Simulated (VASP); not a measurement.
# Ca3V2O8 (C2/m) in VASP: electric field gradients with r2SCAN

Aim: the electric field gradients of Ca3V2O8 with r2SCAN.

All numbers are computed with VASP 6.6.1; they aren't measurements. Logs are shortened: lines on timing, memory, paths and dates and some standing lists are left out, and cuts for length are marked.

### 1 The cell of the first run

Symmetry: C2/m, No. 12, monoclinic system. The conventional cell has a = 9.782 Å, b = 5.585 Å, c = 7.139 Å, α = 90.00°, β = 117.08°, γ = 90.00°. Within 3.0 Å of Ca (site symmetry m) lie 10 O at 2.25 to 2.93 Å. Within 3.6 Å of Ca (site symmetry 2/m) lie 12 O at 2.49 to 3.35 Å and 6 V at 3.50 to 3.55 Å. Within 2.3 Å of V (site symmetry m) lie 4 O at 1.71 to 1.75 Å. Within 2.3 Å of O (site symmetry 1) lie 1 V at 1.74 Å. Within 2.3 Å of O (site symmetry m) lie 1 V at 1.71 Å and 1 Ca at 2.25 Å. O (site symmetry m) has 1 V at 1.75 Å within 2.3 Å.

### 2 Electric field gradients, r2SCAN

Input file POSCAR:

```
Ca3V2O8
1.0
    4.8912330000     -2.7924820000      0.0000000000
    4.8912330000      2.7924820000      0.0000000000
   -3.2497540000      0.0000000000      6.3566680000
Ca V O
3 2 8
Direct
    0.8050910000      0.8050910000      0.4091600000
    0.1949090000      0.1949090000      0.5908400000
    0.0000000000      0.0000000000      0.0000000000
    0.5940500000      0.5940500000      0.7857970000
    0.4059500000      0.4059500000      0.2142030000
    0.2246780000      0.7379990000      0.6947270000
    0.6782180000      0.6782180000      0.0553130000
    0.2638260000      0.2638260000      0.2986300000
    0.7379990000      0.2246780000      0.6947270000
    0.7753220000      0.2620010000      0.3052730000
    0.2620010000      0.7753220000      0.3052730000
    0.3217820000      0.3217820000      0.9446870000
    0.7361740000      0.7361740000      0.7013700000
```

Input file INCAR.step1:

```
SYSTEM = Ca3V2O8
ALGO     = Normal         ! electronic algorithm
EDIFF    = 1E-4           ! SCF threshold, eV
ENCUT    = 520            ! plane-wave cutoff, eV
GGA      = PE             ! functional
ISMEAR   = -1             ! smearing method
LASPH    = .TRUE.         ! aspherical terms in the spheres
LCHARG   = .FALSE.        ! write CHGCAR
LREAL    = .FALSE.        ! projectors in reciprocal space
LWAVE    = .TRUE.         ! write WAVECAR
NBANDS   = 64             ! bands
NELM     = 100            ! most SCF steps
PREC     = Accurate       ! precision mode
SIGMA    = 0.02           ! smearing width, eV
```

Input file INCAR.step2:

```
SYSTEM = Ca3V2O8
ALGO     = Normal         ! electronic algorithm
EDIFF    = 1E-8           ! SCF threshold, eV
ENCUT    = 520            ! plane-wave cutoff, eV
ISIF     = 2              ! what is computed and relaxed
ISMEAR   = -1             ! smearing method
ISTART   = 1            
LASPH    = .TRUE.         ! aspherical terms in the spheres
LCHARG   = .FALSE.        ! write CHGCAR
LEFG     = .TRUE.       
LMIXTAU  = .TRUE.       
LREAL    = .FALSE.        ! projectors in reciprocal space
LWAVE    = .FALSE.        ! write WAVECAR
METAGGA  = R2SCAN         ! meta-GGA
NBANDS   = 64             ! bands
NELM     = 100            ! most SCF steps
PREC     = Accurate       ! precision mode
SIGMA    = 0.02           ! smearing width, eV
```

Input file KPOINTS:

```
k-points
0
G
  5 5 4
  0 0 0
```

Potentials or basis: VASP PAW PBE potentials, release 64 (Ca_sv, V_sv, O).

Run with:

```bash
$ cat potpaw_PBE.64/Ca_sv/POTCAR potpaw_PBE.64/V_sv/POTCAR potpaw_PBE.64/O/POTCAR > POTCAR
$ cp INCAR.step1 INCAR
$ mpirun -np 1 vasp_std > vasp.out
$ cp INCAR.step2 INCAR
$ mpirun -np 1 vasp_std > vasp.out
```

OUTCAR:

```text
SYSTEM = Ca3V2O8
   EDIFF = 1E-8
   ENCUT = 520
   ISIF = 2
   ISMEAR = -1
   ISTART = 1
   LASPH = .TRUE.
   LREAL = .FALSE.
   METAGGA = R2SCAN
   NELM = 100
   PREC = Accurate

 ion  position               nearest neighbor table
   1  0.805  0.805  0.409-   7 2.25   6 2.40   9 2.40  13 2.47
   2  0.195  0.195  0.591-  12 2.25  11 2.40  10 2.40   8 2.47
   3  0.000  0.000  0.000-   8 2.49  13 2.49   9 2.50  10 2.50  11 2.50   6 2.50
   4  0.594  0.594  0.786-   7 1.71   6 1.74   9 1.74  13 1.75
   5  0.406  0.406  0.214-  12 1.71  11 1.74  10 1.74   8 1.75
   6  0.225  0.738  0.695-   4 1.74   1 2.40   3 2.50
   7  0.678  0.678  0.055-   4 1.71   1 2.25
   8  0.264  0.264  0.299-   5 1.75   2 2.47   3 2.49
   9  0.738  0.225  0.695-   4 1.74   1 2.40   3 2.50
  10  0.775  0.262  0.305-   5 1.74   2 2.40   3 2.50
  11  0.262  0.775  0.305-   5 1.74   2 2.40   3 2.50
  12  0.322  0.322  0.945-   5 1.71   2 2.25
  13  0.736  0.736  0.701-   4 1.75   1 2.47   3 2.49

  LATTYP: Found a base centered monoclinic cell.
 ALAT       =     9.7824660000
 B/A-ratio  =     0.5709157589
 C/A-ratio  =     0.7297951940
 COS(beta)  =    -0.4551988339

  Lattice vectors:

 A1 = (   4.8912330000,  -2.7924820000,   0.0000000000)
 A2 = (   4.8912330000,   2.7924820000,   0.0000000000)
 A3 = (  -3.2497540000,   0.0000000000,   6.3566680000)

Analysis of symmetry for initial positions (statically):
=====================================================================
 Subroutine PRICEL returns:
 Original cell was already a primitive cell.

 Routine SETGRP: Setting up the symmetry group for a
 base centered monoclinic supercell.

 Subroutine GETGRP returns: Found  4 space group operations
 (whereof  4 operations were pure point group operations)
 out of a pool of  4 trial point group operations.

The static configuration has the point symmetry C_2h.

Analysis of symmetry for dynamics (positions and initial velocities):
=====================================================================
 Subroutine PRICEL returns:
 Original cell was already a primitive cell.

 Routine SETGRP: Setting up the symmetry group for a
 base centered monoclinic supercell.

 Subroutine GETGRP returns: Found  4 space group operations
 (whereof  4 operations were pure point group operations)
 out of a pool of  4 trial point group operations.

The dynamic configuration has the point symmetry C_2h.

 Subroutine INISYM returns: Found  4 space group operations
 (whereof  4 operations are pure point group operations),
 and found     1 'primitive' translations

----------------------------------------------------------------------------------------

                                     Primitive cell

  volume of cell :     173.6474

  direct lattice vectors                    reciprocal lattice vectors
     4.891233000 -2.792482000  0.000000000     0.102223713 -0.179052184  0.052260386
     4.891233000  2.792482000  0.000000000     0.102223713  0.179052184  0.052260386
    -3.249754000  0.000000000  6.356668000     0.000000000  0.000000000  0.157315122

  length of vectors
     5.632238985  5.632238985  7.139196672     0.212698190  0.212698190  0.157315122

  position of ions in fractional coordinates (direct lattice)
     0.805091000  0.805091000  0.409160000
     0.194909000  0.194909000  0.590840000
     0.000000000  0.000000000  0.000000000
     0.594050000  0.594050000  0.785797000
     0.405950000  0.405950000  0.214203000
     0.224678000  0.737999000  0.694727000
     0.678218000  0.678218000  0.055313000
     0.263826000  0.263826000  0.298630000
     0.737999000  0.224678000  0.694727000
     0.775322000  0.262001000  0.305273000
     0.262001000  0.775322000  0.305273000
     0.321782000  0.321782000  0.944687000
     0.736174000  0.736174000  0.701370000

  ion indices of the primitive-cell ions
   primitive index   ion index
                 1           1
[... 106 lines left out ...]
  Fermi-wavevector in a.u.,A,eV,Ry     =   1.379949  2.607726 25.909038  1.904261
  Thomas-Fermi vector in A             =   2.504872
   LORBIT       =      0    0 simple, 1 ext, 2 COOP (PROOUT), +10 PAW based schemes
   METAGGA = R2SCAN    functional components
   LHFCALC =     F    Hartree Fock is set to
   AEXX    =    0.0000 exact exchange contribution
   IVDW    =     0    specifies the selected vdW correction
   LEPSILON=     F    determine dielectric tensor
   LRPA    =     F    only Hartree local field effects (RPA)
 non-spin polarized calculation
  energy-cutoff  :      520.00
  volume of cell :      173.65
 maximum number of plane-waves:      4718
 NGX is ok and might be reduce to    42
   NGX = 21   NGY = 21   NGZ = 27

 number of electron     103.9999988 magnetization

 Free energy of the ion-electron system (eV)
  ---------------------------------------------------
  ext. energy  EPLUGINS =         0.00000000
  ---------------------------------------------------
  free energy    TOTEN  =      -136.98907671 eV

  energy without entropy =     -136.98907671  energy(sigma->0) =     -136.98907671

 E-fermi :   2.0473     XC(G=0): -10.8366

 val. band max:        1.6120782840   @ k =   0.0000   0.0000   0.0000
 cond. band min:       5.2417132244   @ k =   0.4000   0.4000   0.5000
 fundamental gap:      3.6296349405
 Fermi energy:         2.0472899553

 k-point     1 :       0.0000    0.0000    0.0000
  band No.  band energies     occupation
      1     -64.5404      2.00000
      2     -64.5399      2.00000
      3     -38.1599      2.00000
      4     -38.1145      2.00000
      5     -38.0799      2.00000
      6     -37.3558      2.00000
[... 1597 lines left out ...]
     63       7.7708      0.00000
     64       8.6232      0.00000

 [... further k-points ...]
[... 5 lines left out ...]
  --------------------------------------------------------------------------------------
  -------------------------------------------------------------------------------------
  Total       -6.7906619     -6.1791209     -7.1863607      0.0000000      0.0000000      0.3131943
  in kB      -62.6548124    -57.0123595    -66.3057718      0.0000000      0.0000000      2.8897225
  external PRESSURE =     -61.9909812 kB  Pullay stress =       0.0000000 kB

 VOLUME and BASIS-vectors are now :
 -----------------------------------------------------------------------------
  energy-cutoff  :      520.00
  volume of cell :      173.65
      direct lattice vectors                 reciprocal lattice vectors
     4.891233000 -2.792482000  0.000000000     0.102223713 -0.179052184  0.052260386
     4.891233000  2.792482000  0.000000000     0.102223713  0.179052184  0.052260386
    -3.249754000  0.000000000  6.356668000     0.000000000  0.000000000  0.157315122

 POSITION                                       TOTAL-FORCE (eV/Angst)
 -----------------------------------------------------------------------------------
      6.54611      0.00000      2.60089        -0.025882     -0.000000      0.087113
     -0.01339      0.00000      3.75577         0.025882     -0.000000     -0.087113
      0.00000      0.00000      0.00000        -0.000000     -0.000000     -0.000000
      3.25763      0.00000      4.99505         0.080284     -0.000000      0.297863
      3.27509      0.00000      1.36162        -0.080284     -0.000000     -0.297863
      2.45099      1.43344      4.41615         0.373908     -0.678401      0.312063
      6.45489      0.00000      0.35161         0.097622     -0.000000     -0.928525
      1.61039      0.00000      1.89829         0.769703     -0.000000     -0.234525
      2.45099     -1.43344      4.41615         0.373908      0.678401      0.312063
      4.08173     -1.43344      1.94052        -0.373908      0.678401     -0.312063
      4.08173      1.43344      1.94052        -0.373908     -0.678401     -0.312063
      0.07782      0.00000      6.00506        -0.097622     -0.000000      0.928525
      4.92232      0.00000      4.45838        -0.769703     -0.000000      0.234525
 -----------------------------------------------------------------------------------
    total drift:                                0.000000      0.000000      0.000000

  FREE ENERGIE OF THE ION-ELECTRON SYSTEM (eV)
  ---------------------------------------------------
  free  energy   TOTEN  =      -136.9890767055 eV

  energy  without entropy=     -136.9890767055  energy(sigma->0) =     -136.98907671

 Electric field gradients (V/A^2)
---------------------------------------------------------------------
 ion       V_xx      V_yy      V_zz      V_xy      V_xz      V_yz
---------------------------------------------------------------------
   1      32.635    29.513   -62.149    -0.000    -5.524    -0.000
   2      32.635    29.513   -62.149     0.000    -5.524    -0.000
   3      23.948    25.924   -49.872    -0.000    -2.031    -0.000
   4       1.889    -1.962     0.073     0.000     2.288     0.000
   5       1.889    -1.962     0.073     0.000     2.288     0.000
   6       5.065     6.836   -11.901    -0.618     8.042   -11.788
   7      -6.903    -5.255    12.158     0.000    -1.359     0.000
   8       7.948     3.251   -11.199     0.000   -14.991    -0.000
   9       5.065     6.836   -11.901     0.618     8.042    11.788
  10       5.065     6.836   -11.901    -0.618     8.042   -11.788
  11       5.065     6.836   -11.901     0.618     8.042    11.788
  12      -6.903    -5.255    12.158     0.000    -1.359    -0.000
  13       7.948     3.251   -11.199     0.000   -14.991     0.000
---------------------------------------------------------------------

 Electric field gradients after diagonalization (V/A^2)
 (convention: |V_zz| > |V_xx| > |V_yy|)
----------------------------------------------------------------------
 ion       V_xx      V_yy      V_zz     asymmetry (V_yy - V_xx)/ V_zz
----------------------------------------------------------------------
   1      32.956    29.513   -62.470       0.055
   2      32.956    29.513   -62.470       0.055
   3      25.924    24.004   -49.928       0.038
   4      -1.962    -1.480     3.442       0.140
   5      -1.962    -1.480     3.442       0.140
   6      14.577     5.027   -19.604       0.487
   7      -7.000    -5.255    12.255       0.142
   8      16.162     3.251   -19.412       0.665
   9      14.577     5.027   -19.604       0.487
  10      14.577     5.027   -19.604       0.487
  11      14.577     5.027   -19.604       0.487
  12      -7.000    -5.255    12.255       0.142
  13      16.162     3.251   -19.412       0.665
----------------------------------------------------------------------

           NMR quadrupolar parameters

 Cq : quadrupolar parameter    Cq=e*Q*V_zz/h
 eta: asymmetry parameters     (V_yy - V_xx)/ V_zz
 Q  : nuclear electric quadrupole moment in mb (millibarn)
----------------------------------------------------------------------
 ion       Cq(MHz)       eta       Q (mb)
----------------------------------------------------------------------
   1      -0.151       0.055       1.000
   2      -0.151       0.055       1.000
   3      -0.121       0.038       1.000
   4       0.008       0.140       1.000
   5       0.008       0.140       1.000
   6      -0.047       0.487       1.000
   7       0.030       0.142       1.000
   8      -0.047       0.665       1.000
   9      -0.047       0.487       1.000
  10      -0.047       0.487       1.000
  11      -0.047       0.487       1.000
  12       0.030       0.142       1.000
  13      -0.047       0.665       1.000
----------------------------------------------------------------------
```

Wall time 20 min (1 thread of Intel Xeon 6975P-C (Granite Rapids), shared host); peak memory 0.51 GiB.

What came out:

| Quantity | Value |
| --- | --- |
| Free energy | -136.9891 eV |
| Pressure | -6.2 GPa |
| Largest force | 0.934 eV/Å |
| Band gap on the k mesh | 3.63 eV (least direct gap 3.80 eV) |
| Largest electric field gradient by atom | Ca -62.5, -49.9 (each value once); V +3.4; O -19.6, +12.3, -19.4 (each value once) V/Å² |

Forces in eV/Å, atoms in the order of the input:
```
Ca  -0.026  0.000  0.087
Ca   0.026  0.000 -0.087
Ca   0.000  0.000  0.000
V    0.080  0.000  0.298
V   -0.080  0.000 -0.298
O    0.374 -0.678  0.312
O    0.098  0.000 -0.929
O    0.770  0.000 -0.235
O    0.374  0.678  0.312
O   -0.374  0.678 -0.312
O   -0.374 -0.678 -0.312
O   -0.098  0.000  0.929
O   -0.770  0.000  0.235
```

Stress tensor (GPa, compression positive):
```
-6.27  0.00  0.29
 0.00 -5.70  0.00
 0.29  0.00 -6.63
```

Electric field gradients, principal values (V/Å²):
```tsv
atom	least	middle	greatest (by size)
1 Ca	29.513	32.956	-62.470
2 Ca	29.513	32.956	-62.470
3 Ca	24.004	25.924	-49.928
4 V	-1.480	-1.962	3.442
5 V	-1.480	-1.962	3.442
6 O	5.027	14.577	-19.604
7 O	-5.255	-7.000	12.255
8 O	3.251	16.162	-19.412
9 O	5.027	14.577	-19.604
10 O	5.027	14.577	-19.604
11 O	5.027	14.577	-19.604
12 O	-5.255	-7.000	12.255
13 O	3.251	16.162	-19.412
```

Caveat: the cell stands under tension; without QUAD_EFG the Cq values of the log hold for a quadrupole moment of 1 mb, not for the nuclei; the PAW data sets were made with another functional, which shifts forces and pressure a little.
